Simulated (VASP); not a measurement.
# Al15N15O (a cell with a defect) in VASP: settings compared, part 2 of 2

VASP 6.6.1. Earlier steps stand in the parts before.

**3. Single point, HSE06**

POSCAR reads:

```
Al15N15O
1.0
    6.2595139128      0.0000000578      0.0000000000
   -3.1297570064      5.4208980350      0.0000000000
    0.0000000000      0.0000000000     10.0348065929
Al O N
15 1 15
Direct
    0.3344444415      0.1681316590      0.2524672306
    0.3320808792      0.1704081266      0.7488069566
    0.1678026729      0.3348183831      0.9923735252
    0.3343288609      0.6636800201      0.2579964562
    0.1712912789      0.8272506055      0.4968687280
    0.3316228867      0.6620192517      0.7453748641
    0.1688554770      0.8347776210      1.0018885059
    0.8388419710      0.1681532298      0.2579508034
    0.6755292063      0.3313254799      0.4968860985
    0.8404884626      0.1708237917      0.7453671926
    0.6678454158      0.3338653225      1.0018662519
    0.8341016073      0.6683682062      0.2516134132
    0.6630592022      0.8393721627      0.4973812570
    0.8339099037      0.6686846293      0.7470508161
    0.6667688440      0.8359323102      1.0002873683
    0.3472509139      0.1554523012      0.4334051881
    0.1708407915      0.3317652010      0.1864584204
    0.3367072586      0.1658556517      0.9421940498
    0.1698463745      0.3326848641      0.7131457450
    0.3426769392      0.6848798242      0.4377369832
    0.1677088526      0.8326277265      0.1907042778
    0.3349459560      0.6747120418      0.9410343273
    0.1695235218      0.8359357179      0.6881488363
    0.8175429156      0.1596396881      0.4377038574
    0.6698394495      0.3346684005      0.1906731054
    0.8278278130      0.1675639821      0.9410154539
    0.6668051332      0.3331036456      0.6881825660
    0.8330001226      0.6695119287      0.4399411073
    0.6702504037      0.8322169469      0.1879360724
    0.8336862731      0.6688115016      0.9390133878
    0.6688710382      0.8335128822      0.6919909247
```

INCAR.step1 reads:

```
PREC = Accurate ; ENCUT = 520
EDIFF = 1E-5 ; ISMEAR = -1
SIGMA = 0.01 ; LREAL = Auto
LASPH = T ; NELM = 100
ALGO = Normal ; ISIF = 2
LWAVE = T ; GGA = PE
NELECT = 128.0 ; NBANDS = 84
```

INCAR.step2 reads:

```
PREC = Accurate ; ENCUT = 520
EDIFF = 1E-6 ; ISMEAR = -1
SIGMA = 0.01 ; LREAL = Auto
LASPH = T ; NELM = 100
ALGO = Normal ; ISIF = 2
LWAVE = F ; LCHARG = T
GGA = PE ; LHFCALC = T
HFSCREEN = 0.2079 ; PRECFOCK = Fast
LELF = T ; LVHAR = T
ISTART = 1 ; NELECT = 128.0
NBANDS = 84
```

KPOINTS reads:

```
Automatic mesh
0
Gamma
  1 1 1
  0.25 0.25 0.25
```

Potentials or basis: VASP PAW PBE potentials, release 64 (Al, O, N).

Command:

```
> cat potpaw_PBE.64/Al/POTCAR potpaw_PBE.64/O/POTCAR potpaw_PBE.64/N/POTCAR > POTCAR
> cp INCAR.step1 INCAR
> mpirun -np 1 vasp_std > vasp.out
> cp INCAR.step2 INCAR
> mpirun -np 1 vasp_std > vasp.out
```

OUTCAR:

```text
PREC = Accurate
   ENCUT = 520
   EDIFF = 1E-6
   ISMEAR = -1
   LREAL = Auto
   LASPH = T
   NELM = 100
   ISIF = 2
   GGA = PE
   LHFCALC = T
   HFSCREEN = 0.2079
   PRECFOCK = Fast
   ISTART = 1
   NELECT = 128.0

 ion  position               nearest neighbor table
   1  0.334  0.168  0.252-  16 1.82  17 1.89  25 1.92  21 1.92   5 3.07   9 3.07   7 3.10  11 3.10
                             4 3.10   8 3.10  12 3.13  12 3.13   8 3.16   4 3.16   3 3.17
   2  0.332  0.170  0.749-  19 1.80  23 1.91  27 1.91  18 1.94   3 3.02  10 3.08   6 3.08   7 3.12
                            11 3.12  14 3.13  14 3.13   5 3.14   9 3.14   6 3.18  10 3.18
   3  0.168  0.335  0.992-  18 1.90  22 1.91  26 1.91  17 1.95   2 3.02   6 3.05  10 3.05   7 3.13
                            11 3.13  15 3.13  15 3.13  11 3.13   7 3.13   1 3.17   8 3.21   4 3.21
   4  0.334  0.664  0.258-  20 1.81  17 1.94  21 1.94  29 1.95   5 2.98  13 2.99   8 3.10   1 3.10
                            12 3.11  12 3.15   7 3.15  15 3.15   1 3.16   8 3.16   3 3.21
   5  0.171  0.827  0.497-  20 1.80  16 1.89  23 1.92  28 1.92   4 2.98  13 3.04   6 3.06  12 3.07
                             1 3.07   9 3.10  14 3.11   2 3.14   9 3.16  13 3.22
   6  0.332  0.662  0.745-  19 1.81  31 1.91  23 1.91  22 1.96   3 3.05   5 3.06  13 3.07  10 3.07
[... 281 lines left out ...]
      6     -10.5796      2.00000
[... 463 lines left out ...]
     75      13.0778      0.00000
     76      13.2699      0.00000
 [bands above 76 left out]

------------------------ aborting loop because EDIFF is reached ----------------------------------------

  FORCE on cell =-STRESS in cart. coord.  units (eV):
  Direction    XX          YY          ZZ          XY          YZ          ZX
  --------------------------------------------------------------------------------------
  -------------------------------------------------------------------------------------
  Total        4.0730998      6.1003212     12.1425374      1.7113991      0.0887688     -0.1694862
  in kB       19.1652625     28.7040004     57.1345980      8.0526910      0.4176859     -0.7974878
  external PRESSURE =      35.0012869 kB  Pullay stress =       0.0000000 kB

 VOLUME and BASIS-vectors are now :
 -----------------------------------------------------------------------------
  energy-cutoff  :      520.00
  volume of cell :      340.50
      direct lattice vectors                 reciprocal lattice vectors
     6.259513913  0.000000058  0.000000000     0.159756813  0.092235641  0.000000000
    -3.129757006  5.420898035  0.000000000    -0.000000002  0.184471279  0.000000000
     0.000000000  0.000000000 10.034806593     0.000000000  0.000000000  0.099653141

 POSITION                                       TOTAL-FORCE (eV/Angst)
 -----------------------------------------------------------------------------------
      1.56725      0.91142      2.53346         0.085049     -0.050028      0.095486
      1.54533      0.92377      7.51413         0.096700     -0.045950     -0.001755
      0.00246      1.81502      9.95828        -0.118732      0.062377      0.024550
      0.01558      3.59774      2.58894         0.114152     -0.035232      0.055699
     -1.51689      4.48444      4.98598        -0.036189      0.124874     -0.007928
      0.00384      3.58874      7.47969         0.118734     -0.136317     -0.020424
[... 23 lines left out ...]
      3.12525      3.62556      9.42282         0.165073     -0.085196      0.021828
      1.57811      4.51839      6.94400        -0.189180      0.116533     -0.114321
 -----------------------------------------------------------------------------------
    total drift:                                0.007081      0.005656     -0.000429

  FREE ENERGIE OF THE ION-ELECTRON SYSTEM (eV)
  ---------------------------------------------------
  free  energy   TOTEN  =      -257.3573356106 eV

  energy  without entropy=     -257.3573356106  energy(sigma->0) =     -257.35733561
```

It took 70 min on 1 thread of Intel Xeon 6975P-C (Granite Rapids), shared host; peak memory 0.72 GiB.

Results:

- Free energy: -257.3573 eV
- Largest force: 0.438 eV/Å

Forces in eV/Å, atoms in the order of the input:
```
Al   0.085 -0.050  0.095
Al   0.097 -0.046 -0.002
Al  -0.119  0.062  0.025
Al   0.114 -0.035  0.056
Al  -0.036  0.125 -0.008
Al   0.119 -0.136 -0.020
Al  -0.093  0.077 -0.008
Al   0.089 -0.084  0.061
Al  -0.131 -0.032 -0.006
Al   0.179 -0.031 -0.020
Al  -0.108  0.026 -0.010
Al   0.071 -0.042  0.049
Al  -0.111  0.059 -0.013
Al   0.144 -0.083 -0.020
Al  -0.123  0.058  0.019
O    0.357 -0.209 -0.144
N   -0.180  0.099  0.042
N    0.169 -0.096  0.069
N   -0.251  0.143  0.189
N    0.093  0.157 -0.143
N   -0.151  0.114 -0.041
N    0.200 -0.124 -0.001
N   -0.171  0.069  0.104
N   -0.089 -0.150 -0.145
N   -0.174  0.086 -0.038
N    0.207 -0.101  0.003
N   -0.159  0.105  0.100
N    0.129 -0.072 -0.086
N   -0.133  0.077 -0.015
N    0.165 -0.085  0.022
N   -0.189  0.117 -0.114
```

Levels at points of the mesh, in eV from the Fermi level:
```tsv
k point	band 62	band 63	band 64	band 65	band 66	band 67
(0.25, 0.25, 0.25)	-1.38	-1.25	-0.57	4.96	5.45	5.61
```

Caveat: the k points lie up to 1.16 Å⁻¹ apart; the cell carries a net charge on a neutralising background, which shifts energy and pressure; the cell is charged against a uniform background, so pressure and absolute levels hang on convention; the PAW data sets were made with another functional, which shifts forces and pressure a little.
